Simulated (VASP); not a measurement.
# Si (P6_3/mmc) in VASP: single point with PBEsol

Aim: the single point of Si with PBEsol.

All numbers are computed with VASP 6.6.1; they aren't measurements. Logs are shortened: lines on timing, memory, paths and dates and some standing lists are left out, and cuts for length are marked.

## (1) The cell of the first run

It takes space group P6_3/mmc (No. 194, hexagonal). The conventional cell has a = 2.444 Å, b = 2.444 Å, c = 4.152 Å, α = 90.00°, β = 90.00°, γ = 120.00°. Si (site symmetry -6m2) has 12 Si at 2.44 to 2.51 Å within 3.2 Å.

## (2) Single point, PBEsol

Input file INCAR:

```
SYSTEM = Si
PREC     = Accurate       ! precision mode
ENCUT    = 500            ! plane-wave cutoff, eV
EDIFF    = 1E-6           ! SCF threshold, eV
ISMEAR   = -1             ! smearing method
SIGMA    = 0.0272         ! smearing width, eV
LREAL    = .False.        ! projectors in reciprocal space
LASPH    = .True.         ! aspherical terms in the spheres
NELM     = 120            ! most SCF steps
ALGO     = Normal         ! electronic algorithm
ISIF     = 2              ! what is computed and relaxed
LWAVE    = .False.        ! write WAVECAR
LCHARG   = .False.        ! write CHGCAR
GGA      = PS             ! functional
NBANDS   = 11             ! bands
GGA_COMPAT= .False.
```

Input file KPOINTS:

```
regular mesh
0
Gamma
  10 10 6
  0 0 0
```

Input file POSCAR:

```
Si
1.0
    2.4440000000      0.0000000000      0.0000000000
   -1.2220000000      2.1165660868      0.0000000000
    0.0000000000      0.0000000000      4.1520000000
Si
2
Direct
    0.3333333333      0.6666666667      0.2500000000
    0.6666666667      0.3333333333      0.7500000000
```

Potentials or basis: VASP PAW PBE potentials, release 64 (Si).

The run is started by

```console
$ cat potpaw_PBE.64/Si/POTCAR > POTCAR
$ mpirun -np 1 vasp_std > vasp.out
```

OUTCAR:

```text
SYSTEM = Si
   PREC = Accurate
   ENCUT = 500
   EDIFF = 1E-6
   ISMEAR = -1
   LREAL = .False.
   LASPH = .True.
   NELM = 120
   ISIF = 2
   GGA = PS

 ion  position               nearest neighbor table
   1  0.333  0.667  0.250-   2 2.51   2 2.51   2 2.51   2 2.51   2 2.51   2 2.51
   2  0.667  0.333  0.750-   1 2.51   1 2.51   1 2.51   1 2.51   1 2.51   1 2.51

  LATTYP: Found a hexagonal cell.
 ALAT       =     2.4440000000
 C/A-ratio  =     1.6988543372

  Lattice vectors:

 A1 = (   2.4440000000,   0.0000000000,   0.0000000000)
 A2 = (  -1.2220000000,   2.1165660868,   0.0000000000)
 A3 = (   0.0000000000,   0.0000000000,   4.1520000000)

Analysis of symmetry for initial positions (statically):
=====================================================================
 Subroutine PRICEL returns:
 Original cell was already a primitive cell.

 Routine SETGRP: Setting up the symmetry group for a
 hexagonal supercell.

 Subroutine GETGRP returns: Found 24 space group operations
 (whereof 12 operations were pure point group operations)
 out of a pool of 24 trial point group operations.

The static configuration has the point symmetry D_3d.
 The point group associated with its full space group is D_6h.

Analysis of symmetry for dynamics (positions and initial velocities):
=====================================================================
 Subroutine PRICEL returns:
 Original cell was already a primitive cell.

 Routine SETGRP: Setting up the symmetry group for a
 hexagonal supercell.

 Subroutine GETGRP returns: Found 24 space group operations
 (whereof 12 operations were pure point group operations)
 out of a pool of 24 trial point group operations.

The dynamic configuration has the point symmetry D_3d.
 The point group associated with its full space group is D_6h.

 Subroutine INISYM returns: Found 24 space group operations
 (whereof 12 operations are pure point group operations),
 and found     1 'primitive' translations

----------------------------------------------------------------------------------------

                                     Primitive cell

  volume of cell :      21.4778

  direct lattice vectors                    reciprocal lattice vectors
     2.444000000  0.000000000  0.000000000     0.409165303  0.236231698  0.000000000
    -1.222000000  2.116566087  0.000000000     0.000000000  0.472463395  0.000000000
     0.000000000  0.000000000  4.152000000     0.000000000  0.000000000  0.240847784

  length of vectors
     2.444000000  2.444000000  4.152000000     0.472463395  0.472463395  0.240847784
[... 90 lines left out ...]
   TEBEG  =    0.0;   TEEND  =   0.0 temperature during run
   PSTRESS=    0.0 pullay stress
   NELECT =       8.0000    total number of electrons
   NUPDOWN=      -1.0000    fix difference up-down
   EMIN   =  10.00;   EMAX   =-10.00  energy-range for DOS
   EFERMI =   0.00;   METHOD = LEGACY
   ISMEAR =    -1;   SIGMA  =   0.03  broadening in eV -4-tet -1-fermi 0-gaus
   EFERMI_NEDOS =   21; number of points for ismear=-14 and -15
   IALGO  =     38    algorithm
   IMIX   =      4    mixing-type and parameters
     AMIX     =   0.40;   BMIX     =  1.00
     AMIX_MAG =   1.60;   BMIX_MAG =  1.00
  volume/ion in A,a.u.               =      10.74        72.47
  Fermi-wavevector in a.u.,A,eV,Ry     =   1.177899  2.225906 18.877348  1.387446
  Thomas-Fermi vector in A             =   2.314237
   LORBIT       =      0    0 simple, 1 ext, 2 COOP (PROOUT), +10 PAW based schemes
   GGA     = PS    functional components
   LHFCALC =     F    Hartree Fock is set to
   AEXX    =    0.0000 exact exchange contribution
   IVDW    =     0    specifies the selected vdW correction
   LEPSILON=     F    determine dielectric tensor
   LRPA    =     F    only Hartree local field effects (RPA)
 non-spin polarized calculation
  energy-cutoff  :      500.00
  volume of cell :       21.48
 maximum number of plane-waves:       568
 NGX is ok and might be reduce to    18
   NGX =  9   NGY =  9   NGZ = 15

 number of electron       8.0000000 magnetization

 Free energy of the ion-electron system (eV)
  ---------------------------------------------------
  ext. energy  EPLUGINS =         0.00000000
  ---------------------------------------------------
  free energy    TOTEN  =       -10.02834313 eV

  energy without entropy =      -10.02505135  energy(sigma->0) =      -10.02669724

 E-fermi :  14.4132     XC(G=0): -12.4827

 val. band max:       14.4070834047   @ k =   0.3000   0.2000   0.5000
 cond. band min:      14.4415580297   @ k =   0.4000   0.1000   0.0000
 fundamental gap:      0.0344746250
 Fermi energy:        14.4132452351

 k-point     1 :       0.0000    0.0000    0.0000
  band No.  band energies     occupation
      1      -2.9550      2.00000
      2       5.2566      2.00000
      3       5.2970      2.00000
      4      25.9789      0.00000
      5      25.9789      0.00000
      6      26.3515      0.00000
      7      26.3688      0.00000
      8      26.3688      0.00000
      9      28.4872      0.00000
     10      30.8239      0.00000
     11      31.8630      0.00000
[... 309 lines left out ...]
 k-point    24 :       0.4000    0.1000    0.1667
  band No.  band energies     occupation
      1       3.9270      2.00000
      2       6.9071      2.00000
      3       9.4348      2.00000
      4      12.2397      2.00000
      5      14.4635      0.27219
      6      16.3451      0.00000
      7      17.9689      0.00000
      8      21.6155      0.00000
      9      25.2938      0.00000
     10      26.2683      0.00000
     11      29.6307      0.00000

 [... further k-points ...]

------------------------ aborting loop because EDIFF is reached ----------------------------------------

  FORCE on cell =-STRESS in cart. coord.  units (eV):
  Direction    XX          YY          ZZ          XY          YZ          ZX
  --------------------------------------------------------------------------------------
  -------------------------------------------------------------------------------------
  Total        6.6077205      6.6077205      5.6352789     -0.0000000      0.0000000      0.0000000
  in kB      492.9148078    492.9148077    420.3737785     -0.0000000      0.0000000      0.0000000
  external PRESSURE =     468.7344647 kB  Pullay stress =       0.0000000 kB

 VOLUME and BASIS-vectors are now :
 -----------------------------------------------------------------------------
  energy-cutoff  :      500.00
  volume of cell :       21.48
      direct lattice vectors                 reciprocal lattice vectors
     2.444000000  0.000000000  0.000000000     0.409165303  0.236231698  0.000000000
    -1.222000000  2.116566087  0.000000000     0.000000000  0.472463395  0.000000000
     0.000000000  0.000000000  4.152000000     0.000000000  0.000000000  0.240847784

 POSITION                                       TOTAL-FORCE (eV/Angst)
 -----------------------------------------------------------------------------------
     -0.00000      1.41104      1.03800         0.000000      0.000000      0.000000
      1.22200      0.70552      3.11400        -0.000000      0.000000      0.000000
 -----------------------------------------------------------------------------------
    total drift:                               -0.000000     -0.000000     -0.000000

  FREE ENERGIE OF THE ION-ELECTRON SYSTEM (eV)
  ---------------------------------------------------
  free  energy   TOTEN  =       -10.0283431300 eV

  energy  without entropy=      -10.0250513458  energy(sigma->0) =      -10.02669724
```

It took 17 s on 1 thread of AMD EPYC 7R13, shared host; peak memory 0.1 GiB.

Results:

* Free energy: -10.0283 eV
* Pressure: 46.9 GPa
* Band gap on the k mesh: zero (band 4 reaches 25.98 eV, above the bottom of band 5 at 11.45 eV)

Caveat: the PAW data sets were made with another functional, which shifts forces and pressure a little.
